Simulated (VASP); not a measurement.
# Gap, carriers and strain in NaCl, part 5 of 6

The runs below take NaCl at its given cell and follow the band edges through several levels. The start is a computed cell from the Materials Project.

VASP 6.6.1, plane waves and PAW; the level of theory is named at each step.

So far, least gap on mesh and path (eV): step 3 (bands on a dense mesh, PBEsol) 3.83; step 5 (bands with spin-orbit coupling, PBEsol, spin-orbit coupling) 3.83; step 8 (bands on the mesh of the strain series, PBEsol) 3.83; step 10 (bands of the strained cell, strain hydrostatic -0.5 %, PBEsol) 3.88.

### 11. Strained cell, atoms relaxed, strain hydrostatic 0.5 %

Level of this step: PBEsol; plane waves and PAW (Na_pv, Cl) (VASP).

File INCAR:

```
SYSTEM = NaCl
PREC = Accurate
ENCUT = 400
EDIFF = 1E-06
NELM = 100
ISMEAR = 0
SIGMA = 0.02
LREAL = .FALSE.
ALGO = Normal
GGA = PS
NBANDS = 13
LORBIT = 11
LWAVE = .FALSE.
LCHARG = .FALSE.
KPAR = 4
IBRION = 2
NSW = 30
ISIF = 2
EDIFFG = -0.003
```

File POSCAR:

```
NaCl
1.0
    3.5197009500      0.0000000000      0.0000000000
    0.0000000000      3.5197009500      0.0000000000
    0.0000000000      0.0000000000      3.5197009500
Na Cl
1 1
Direct
    0.0000000000      0.0000000000      0.0000000000
    0.5000000000      0.5000000000      0.5000000000
```

File KPOINTS:

```
Automatic mesh
0
Gamma
8 8 8
0 0 0
```

PAW data sets: Na_pv and Cl (PBE family, release 64).

The run is started by

```bash
> mpirun -np 4 vasp_std
```

The program printed:

```text
[... set-up lines as in an earlier step ...]
 entering main loop
       N       E                     dE             d eps       ncg     rms          rms(c)
DAV:   1     0.874004244321E+02    0.87400E+02   -0.62442E+03   926   0.908E+02
DAV:   2     0.535793956999E+00   -0.86865E+02   -0.79287E+02  1016   0.248E+02
DAV:   3    -0.680646618925E+01   -0.73423E+01   -0.72909E+01  1160   0.696E+01
DAV:   4    -0.693315356660E+01   -0.12669E+00   -0.12663E+00  1025   0.986E+00
[...]
DAV:  10    -0.671747365423E+01   -0.26045E-04   -0.22692E-04  1010   0.912E-02    0.234E-02
DAV:  11    -0.671747048804E+01    0.31662E-05   -0.12451E-05  1055   0.268E-02    0.633E-03
DAV:  12    -0.671747056226E+01   -0.74225E-07   -0.99696E-07  1025   0.710E-03
   1 F= -.67174706E+01 E0= -.67174706E+01  d E =-.671747E+01
[...]
reached required accuracy - stopping structural energy minimisation
```

Elapsed: 3 s, on 4 MPI ranks of AMD EPYC 9R14 (Zen 4), shared host; peak memory 0.43 GiB.

OUTCAR, selected parts (step 11):

```text
  Total       -0.4675503     -0.4675503     -0.4675503     -0.0000000     -0.0000000     -0.0000000
  in kB      -17.1799383    -17.1799383    -17.1799383     -0.0000000     -0.0000000     -0.0000000
  external PRESSURE =     -17.1799383 kB  Pullay stress =       0.0000000 kB

 POSITION                                       TOTAL-FORCE (eV/Angst)
 -----------------------------------------------------------------------------------
      0.00000      0.00000      0.00000         0.000000      0.000000      0.000000
      1.75985      1.75985      1.75985         0.000000      0.000000      0.000000
 -----------------------------------------------------------------------------------
    total drift:                                0.000000     -0.000000     -0.000000

  FREE ENERGIE OF THE ION-ELECTRON SYSTEM (eV)
  ---------------------------------------------------
  free  energy   TOTEN  =        -6.7174705623 eV

  energy  without entropy=       -6.7174705623  energy(sigma->0) =       -6.71747056

[... 2 parts as in an earlier step ...]

[... 2 further parts left out ...]
[key lines of the parts left out:]
E-fermi :   0.4268
```

The forces vanish from the start, and no atom moves.

### 12. Bands of the strained cell, strain hydrostatic 0.5 %

INCAR: that of step 11 with these lines changed.

```diff
@@ -10,3 +10,3 @@
 GGA = PS
-NBANDS = 13
+NBANDS = 19
 LORBIT = 11
@@ -15,5 +15,2 @@
 KPAR = 4
-IBRION = 2
-NSW = 30
 ISIF = 2
-EDIFFG = -0.003
```

POSCAR is that of step 11.

KPOINTS is that of step 11.

File KPOINTS_OPT:

```
Line mode
16
Line-mode
Reciprocal
  0.00000000   0.00000000   0.00000000 GAMMA
  0.00000000   0.50000000   0.00000000 X

  0.00000000   0.50000000   0.00000000 X
  0.50000000   0.50000000   0.00000000 M

  0.50000000   0.50000000   0.00000000 M
  0.00000000   0.00000000   0.00000000 GAMMA

  0.00000000   0.00000000   0.00000000 GAMMA
  0.50000000   0.50000000   0.50000000 R

  0.50000000   0.50000000   0.50000000 R
  0.00000000   0.50000000   0.00000000 X

  0.50000000   0.50000000   0.00000000 M
  0.50000000   0.50000000   0.50000000 R
```

The run is started by

```bash
> mpirun -np 4 vasp_std
```

The program printed:

```text
[... set-up lines as in an earlier step ...]
 entering main loop
       N       E                     dE             d eps       ncg     rms          rms(c)
DAV:   1     0.977949134353E+02    0.97795E+02   -0.57551E+03  1330   0.622E+02
DAV:   2     0.459989174502E+00   -0.97335E+02   -0.88112E+02  1497   0.204E+02
DAV:   3    -0.684474215224E+01   -0.73047E+01   -0.72375E+01  1614   0.546E+01
DAV:   4    -0.693468641463E+01   -0.89944E-01   -0.89884E-01  1700   0.618E+00
[...]
DAV:   9    -0.671745447392E+01    0.28150E-03   -0.43536E-04  1645   0.109E-01    0.209E-01
DAV:  10    -0.671747109237E+01   -0.16618E-04   -0.15593E-04  1588   0.546E-02    0.195E-02
DAV:  11    -0.671747032716E+01    0.76520E-06   -0.47618E-06  1558   0.127E-02
   1 F= -.67174703E+01 E0= -.67174703E+01  d E =-.174775E-54
 Start KPOINTS_OPT (optional k-point list driver)
k-point batch [1-35\96]
       N       E                     dE             ncg
DAV:   1    -0.198415259336E+04   -0.12457E+05     1344
DAV:   2    -0.535320481690E+04   -0.33691E+04     1547
DAV:   3    -0.561162231559E+04   -0.25842E+03     1619
DAV:   4    -0.561490795558E+04   -0.32856E+01     1667
DAV:   5    -0.561495181393E+04   -0.43858E-01     1534
DAV:   6    -0.561495286285E+04   -0.10489E-02     1658
DAV:   7    -0.561495289386E+04   -0.31012E-04     1632
DAV:   8    -0.561495289471E+04   -0.84703E-06     1280
[...]
k-point batch [71-96\96]
       N       E                     dE             ncg
DAV:   1     0.335591240191E+04   -0.13780E+05      999
DAV:   2     0.835895858285E+03   -0.25200E+04     1133
DAV:   3     0.657463265311E+03   -0.17843E+03     1274
DAV:   4     0.655294270342E+03   -0.21690E+01     1218
DAV:   5     0.655266869582E+03   -0.27401E-01     1258
DAV:   6     0.655266262093E+03   -0.60749E-03     1204
DAV:   7     0.655266245211E+03   -0.16883E-04     1290
DAV:   8     0.655266244777E+03   -0.43397E-06     1009
```

Elapsed: 7.4 s, on 4 MPI ranks; peak memory 0.51 GiB.

OUTCAR, selected parts (step 12):

```text
  Total       -0.4729878     -0.4729878     -0.4729878     -0.0000000     -0.0000000      0.0000000
  in kB      -17.3797371    -17.3797371    -17.3797371     -0.0000000     -0.0000000      0.0000000
  external PRESSURE =     -17.3797371 kB  Pullay stress =       0.0000000 kB

  FREE ENERGIE OF THE ION-ELECTRON SYSTEM (eV)
  ---------------------------------------------------
  free  energy   TOTEN  =        -6.7174703272 eV

  energy  without entropy=       -6.7174703272  energy(sigma->0) =       -6.71747033

[... 3 parts as in an earlier step ...]

[... 1 further part left out ...]
[key lines of the parts left out:]
E-fermi :   0.4854
```

The electronic bands at the labelled points (eV, zero at the valence-band top; v1 is the highest filled band, c1 the lowest empty one):

```tsv
point	v3	v2	v1	c1	c2	c3	c4
Γ	-0.49	-0.49	-0.49	3.79	8.42	8.42	15.44
0.53 of the way	-2.03	-0.36	-0.36	5.27	9.18	9.20	12.76
X	-2.94	-0.25	-0.25	6.69	8.39	10.38	11.73
0.53 of the way	-2.59	-1.48	-0.12	6.64	8.17	10.59	11.40
M	-2.25	-2.25	0.00	5.43	9.70	10.77	10.77
0.47 of the way	-1.89	-1.58	-0.23	6.36	8.47	10.17	11.71
Γ	-0.49	-0.49	-0.49	3.79	8.42	8.42	15.44
0.47 of the way	-1.62	-1.25	-1.25	6.67	9.37	9.37	11.28
R	-1.83	-1.83	-1.83	6.96	6.96	6.96	11.55
0.53 of the way	-2.42	-1.19	-1.05	6.98	8.43	8.70	12.11
X	-2.94	-0.25	-0.25	6.69	8.39	10.38	11.73
jump to M	-2.25	-2.25	0.00	5.43	9.70	10.77	10.77
0.47 of the way	-2.08	-2.08	-0.92	5.98	8.46	8.46	11.86
R	-1.83	-1.83	-1.83	6.96	6.96	6.96	11.55
```

Of the projections kept (Na, Cl), the largest for each band there; the rest of the weight can lie on other orbitals:

```tsv
point	v3	v2	v1	c1	c2	c3	c4
Γ	Cl 0.99	Cl 0.99	Cl 0.99	Na 0.59	-	-	Na 0.67
X	Cl 0.94	Cl 1.00	Cl 1.00	Na 0.51	Cl 0.55	-	Na 1.00
M	Cl 0.97	Cl 0.97	Cl 1.00	Na 1.00	Cl 1.00	Cl 0.59	Cl 0.59
Γ	Cl 0.99	Cl 0.99	Cl 0.99	Na 0.59	-	-	Na 0.67
R	Cl 1.00	Cl 1.00	Cl 1.00	Na 1.00	Na 1.00	Na 1.00	Na 1.00
X	Cl 0.94	Cl 1.00	Cl 1.00	Na 0.51	Cl 0.55	-	Na 1.00
```

The electronic bands as a text plot (rows in eV, shown from -2.9 to 9.8 only):

```
    9.5 |    +         ++     +       +++             +    +
    9.0 |  ++++       +  +   ++++   ++   +           +      +
    8.5 |+++   +++   +    +++   ++++               +++   +
    7.9 |         + +                     ++      ++   ++    +
    7.4 |         ++                        ++  +++  +++      ++
    6.9 |       ++  +                   +++++++++++++   ++     ++
    6.3 |      +     +    +++          +                     ++
    5.8 |     +       +  +   +        +                    ++
    5.3 |    +         ++     +      +                    +
    4.8 |  ++                  +    +
    4.2 | +                     +
    3.7 |+                       +++
    3.2 |
    2.6 |
    2.1 |
    1.6 |
    1.0 |
    0.5 |
    0.0 |      ***************                           **
   -0.6 |******  **           *******                 ***  **
   -1.1 | **       *          ***   *****           **       *
   -1.6 |   *       **      **         *************          ***
   -2.1 |    *        *******                   ****      ******
   -2.7 |     ********                              ******
         Γ      X      M          Γ            R        X|M     R
```

The path shows an indirect gap of 3.79 eV (valence top at M, conduction bottom at Γ). The least direct gap is 4.28 eV.

### 13. Strained cell, atoms relaxed, strain along x -0.5 %

INCAR: that of step 12 with these lines changed.

```diff
@@ -10,3 +10,3 @@
 GGA = PS
-NBANDS = 19
+NBANDS = 13
 LORBIT = 11
@@ -15,2 +15,5 @@
 KPAR = 4
+IBRION = 2
+NSW = 30
 ISIF = 2
+EDIFFG = -0.003
```

File POSCAR:

```
NaCl
1.0
    3.4846790500      0.0000000000      0.0000000000
    0.0000000000      3.5021900000      0.0000000000
    0.0000000000      0.0000000000      3.5021900000
Na Cl
1 1
Direct
    0.0000000000      0.0000000000      0.0000000000
    0.5000000000      0.5000000000      0.5000000000
```

KPOINTS is that of step 12.

The run is started by

```bash
> mpirun -np 4 vasp_std
```

The program printed:

```text
[... set-up lines as in an earlier step ...]
 entering main loop
       N       E                     dE             d eps       ncg     rms          rms(c)
DAV:   1     0.891401245834E+02    0.89140E+02   -0.62545E+03  1981   0.906E+02
DAV:   2    -0.807703166233E-01   -0.89221E+02   -0.81992E+02  2157   0.251E+02
DAV:   3    -0.682887940223E+01   -0.67481E+01   -0.67100E+01  2505   0.685E+01
DAV:   4    -0.693563662149E+01   -0.10676E+00   -0.10672E+00  2145   0.939E+00
[...]
DAV:  10    -0.672430520093E+01   -0.21935E-04   -0.21358E-04  2180   0.909E-02    0.223E-02
DAV:  11    -0.672430224219E+01    0.29587E-05   -0.11815E-05  2230   0.270E-02    0.587E-03
DAV:  12    -0.672430231060E+01   -0.68402E-07   -0.91945E-07  2175   0.666E-03
   1 F= -.67243023E+01 E0= -.67243023E+01  d E =-.672430E+01
[...]
reached required accuracy - stopping structural energy minimisation
```

Elapsed: 4.6 s, on 4 MPI ranks; peak memory 0.48 GiB.

OUTCAR, selected parts (step 13):

```text
  Total       -0.2746187     -0.3733363     -0.3733363      0.0000000      0.0000000     -0.0000000
  in kB      -10.2943398    -13.9948623    -13.9948623      0.0000000      0.0000000     -0.0000000
  external PRESSURE =     -12.7613548 kB  Pullay stress =       0.0000000 kB

 POSITION                                       TOTAL-FORCE (eV/Angst)
 -----------------------------------------------------------------------------------
      0.00000      0.00000      0.00000         0.000000      0.000000      0.000000
      1.74234      1.75110      1.75110         0.000000      0.000000      0.000000
 -----------------------------------------------------------------------------------
    total drift:                                0.000000     -0.000000     -0.000000

  FREE ENERGIE OF THE ION-ELECTRON SYSTEM (eV)
  ---------------------------------------------------
  free  energy   TOTEN  =        -6.7243023106 eV

  energy  without entropy=       -6.7243023106  energy(sigma->0) =       -6.72430231

[... 1 part as in an earlier step ...]

[... 3 further parts left out ...]
[key lines of the parts left out:]
E-fermi :   0.5557
```

The run keeps the 16 symmetry operations of its start, so it cannot find a distortion of lower symmetry.

The forces vanish from the start, and no atom moves.

### 14. Bands of the strained cell, strain along x -0.5 %

INCAR: that of step 13 with these lines changed.

```diff
@@ -10,3 +10,3 @@
 GGA = PS
-NBANDS = 13
+NBANDS = 19
 LORBIT = 11
@@ -15,5 +15,2 @@
 KPAR = 4
-IBRION = 2
-NSW = 30
 ISIF = 2
-EDIFFG = -0.003
```

POSCAR is that of step 13.

KPOINTS is that of step 13.

File KPOINTS_OPT:

```
Line mode
16
Line-mode
Reciprocal
  0.00000000   0.00000000   0.00000000 GAMMA
  0.00000000   0.00000000   0.50000000 X

  0.00000000   0.00000000   0.50000000 X
  0.00000000   0.50000000   0.50000000 M

  0.00000000   0.50000000   0.50000000 M
  0.00000000   0.00000000   0.00000000 GAMMA

  0.00000000   0.00000000   0.00000000 GAMMA
  0.50000000   0.00000000   0.00000000 Z

  0.50000000   0.00000000   0.00000000 Z
  0.50000000   0.00000000   0.50000000 R

  0.50000000   0.00000000   0.50000000 R
  0.50000000   0.50000000   0.50000000 A

  0.50000000   0.50000000   0.50000000 A
  0.50000000   0.00000000   0.00000000 Z

  0.00000000   0.00000000   0.50000000 X
  0.50000000   0.00000000   0.50000000 R

  0.00000000   0.50000000   0.50000000 M
  0.50000000   0.50000000   0.50000000 A
```

The run is started by

```bash
> mpirun -np 4 vasp_std
```

The program printed:

```text
[... set-up lines as in an earlier step ...]
 entering main loop
       N       E                     dE             d eps       ncg     rms          rms(c)
DAV:   1     0.988439834737E+02    0.98844E+02   -0.55031E+03  2920   0.625E+02
DAV:   2     0.481344419975E+00   -0.98363E+02   -0.89134E+02  3242   0.210E+02
DAV:   3    -0.684451215999E+01   -0.73259E+01   -0.72628E+01  3565   0.552E+01
DAV:   4    -0.693689616529E+01   -0.92384E-01   -0.92320E-01  3471   0.633E+00
[...]
DAV:   9    -0.672428726818E+01    0.28595E-03   -0.44892E-04  3453   0.112E-01    0.204E-01
DAV:  10    -0.672430274914E+01   -0.15481E-04   -0.14257E-04  3524   0.536E-02    0.180E-02
DAV:  11    -0.672430208318E+01    0.66597E-06   -0.43342E-06  3375   0.123E-02
   1 F= -.67243021E+01 E0= -.67243021E+01  d E =-.154582E-35
 Start KPOINTS_OPT (optional k-point list driver)
k-point batch [1-75\144]
       N       E                     dE             ncg
DAV:   1    -0.412124386741E+04   -0.25280E+05     2948
DAV:   2    -0.113308070811E+05   -0.72096E+04     3104
DAV:   3    -0.118734103717E+05   -0.54260E+03     3578
DAV:   4    -0.118803813294E+05   -0.69710E+01     3421
DAV:   5    -0.118804745685E+05   -0.93239E-01     3393
DAV:   6    -0.118804767397E+05   -0.21712E-02     3496
DAV:   7    -0.118804768022E+05   -0.62478E-04     3537
DAV:   8    -0.118804768038E+05   -0.16481E-05     2715
DAV:   9    -0.118804768041E+05   -0.26313E-06     2098
k-point batch [76-144\144]
       N       E                     dE             ncg
DAV:   1    -0.149251102008E+04   -0.36452E+05     2639
DAV:   2    -0.817093423828E+04   -0.66784E+04     3134
DAV:   3    -0.862217321191E+04   -0.45124E+03     3250
DAV:   4    -0.862756108768E+04   -0.53879E+01     3300
DAV:   5    -0.862763337426E+04   -0.72287E-01     3234
DAV:   6    -0.862763500705E+04   -0.16328E-02     3237
DAV:   7    -0.862763505204E+04   -0.44988E-04     3294
DAV:   8    -0.862763505320E+04   -0.11590E-05     2677
DAV:   9    -0.862763505338E+04   -0.17501E-06     2119
```

Elapsed: 12 s, on 4 MPI ranks; peak memory 0.58 GiB.

OUTCAR, selected parts (step 14):

```text
  Total       -0.2791954     -0.3777902     -0.3777902      0.0000000      0.0000000     -0.0000000
  in kB      -10.4659015    -14.1618196    -14.1618196      0.0000000      0.0000000     -0.0000000
  external PRESSURE =     -12.9298469 kB  Pullay stress =       0.0000000 kB

 POSITION                                       TOTAL-FORCE (eV/Angst)
 -----------------------------------------------------------------------------------
      0.00000      0.00000      0.00000         0.000000      0.000000      0.000000
      1.74234      1.75110      1.75110         0.000000      0.000000      0.000000
 -----------------------------------------------------------------------------------
    total drift:                               -0.000000     -0.000000     -0.000000

  FREE ENERGIE OF THE ION-ELECTRON SYSTEM (eV)
  ---------------------------------------------------
  free  energy   TOTEN  =        -6.7243020832 eV

  energy  without entropy=       -6.7243020832  energy(sigma->0) =       -6.72430208

[... 1 part as in an earlier step ...]

[... 2 further parts left out ...]
[key lines of the parts left out:]
E-fermi :   0.5959
```

Within 0.02 Å the cell has space group Pm-3m; at a tight tolerance a small distortion makes it P4/mmm.

The electronic bands at the labelled points (eV, zero at the valence-band top; v1 is the highest filled band, c1 the lowest empty one):

```tsv
point	v3	v2	v1	c1	c2	c3	c4
Γ	-0.54	-0.54	-0.50	3.83	8.36	8.41	15.58
0.47 of the way	-1.87	-0.44	-0.39	5.07	8.99	9.18	13.08
X	-3.04	-0.30	-0.26	6.74	8.49	10.36	11.72
0.47 of the way	-2.76	-1.35	-0.15	6.96	7.97	10.67	11.28
M	-2.35	-2.35	0.00	5.38	9.75	10.89	10.89
0.47 of the way	-1.98	-1.66	-0.23	6.43	8.48	10.22	11.71
Γ	-0.54	-0.54	-0.50	3.83	8.36	8.41	15.58
0.47 of the way	-1.85	-0.43	-0.43	5.06	8.96	9.24	13.11
Z	-3.04	-0.29	-0.29	6.72	8.52	10.35	11.73
0.47 of the way	-2.76	-1.33	-0.18	6.99	7.94	10.68	11.28
R	-2.35	-2.33	-0.03	5.41	9.70	10.85	10.90
0.47 of the way	-2.17	-2.16	-0.97	5.96	8.46	8.47	11.90
A	-1.93	-1.91	-1.91	6.94	6.94	6.94	11.68
0.47 of the way	-2.40	-1.40	-1.27	6.86	8.07	8.72	12.17
Z	-3.04	-0.29	-0.29	6.72	8.52	10.35	11.73
jump to X	-3.04	-0.30	-0.26	6.74	8.49	10.36	11.72
0.47 of the way	-2.75	-1.33	-0.18	7.00	7.95	10.65	11.33
R	-2.35	-2.33	-0.03	5.41	9.70	10.85	10.90
jump to M	-2.35	-2.35	0.00	5.38	9.75	10.89	10.89
0.53 of the way	-2.12	-2.12	-1.16	6.10	8.15	8.15	12.55
A	-1.93	-1.91	-1.91	6.94	6.94	6.94	11.68
```

Of the projections kept (Na, Cl), the largest for each band there; the rest of the weight can lie on other orbitals:

```tsv
point	v3	v2	v1	c1	c2	c3	c4
Γ	Cl 0.99	Cl 0.99	Cl 0.99	Na 0.58	-	-	Na 0.67
X	Cl 0.93	Cl 1.00	Cl 1.00	Na 0.51	Cl 0.55	-	Na 1.00
M	Cl 0.97	Cl 0.97	Cl 1.00	Na 1.00	Cl 1.00	Cl 0.59	Cl 0.59
Γ	Cl 0.99	Cl 0.99	Cl 0.99	Na 0.58	-	-	Na 0.67
Z	Cl 0.93	Cl 1.00	Cl 1.00	Na 0.51	Cl 0.55	-	Na 1.00
R	Cl 0.97	Cl 0.97	Cl 1.00	Na 1.00	Cl 1.00	Cl 0.58	Cl 0.58
```

The electronic bands as a text plot (rows in eV, shown from -3.0 to 9.8 only):

```
    9.6 |   +      +++   +      +      + +         +      ++
    9.0 |  +++    +     +++   +++     +           +          +
    8.5 |++   ++      ++   ++++  ++  +    +     +++ +++  +
    8.0 |        +                 +           +++ +    +     +
    7.4 |       +                  ++      ++  +  +    +       +
    6.9 |     ++ +                +         ++++++  +++ +       +
    6.3 |    +        +++       ++   +     +             +    ++
    5.8 |   +     +  +                +  ++                  +
    5.3 |  +       ++    +     +       ++                 +++
    4.7 |                 +   +
    4.2 | +                + +
    3.7 |+                  +
    3.1 |
    2.6 |
    2.1 |
    1.5 |
    1.0 |
    0.4 |
   -0.1 |   *************       *********            ********
   -0.6 |****  *         *******   *     *         ** **     *
   -1.2 | *     **       **   *     *     *     ***           *
   -1.7 |  *      *    **            *     ******       **     **
   -2.2 |   *      *****       *      ******   ***        ******
   -2.8 |    ******             ******            ********
         Γ    X     M       Γ     Z    R     A      Z|X   R|M   A
```

(Continued in part 6 of 6.)

[Lines on the potential files, build, host, timing and source positions are cut from VASP's logs without a mark.]

[Logs are printed without paths, hosts, clocks, repeated set-up lines and the standing remarks that a program may print on its own settings, such as how far it seeks lower states.]

[Hosts, paths, dates, database ids (printed as entryN), source tags and the programs' standing remarks are cut or masked in the printed files.]

[In band tables of VASP the shares of atoms and orbitals are scaled to a sum of 1 inside the atoms' spheres.]
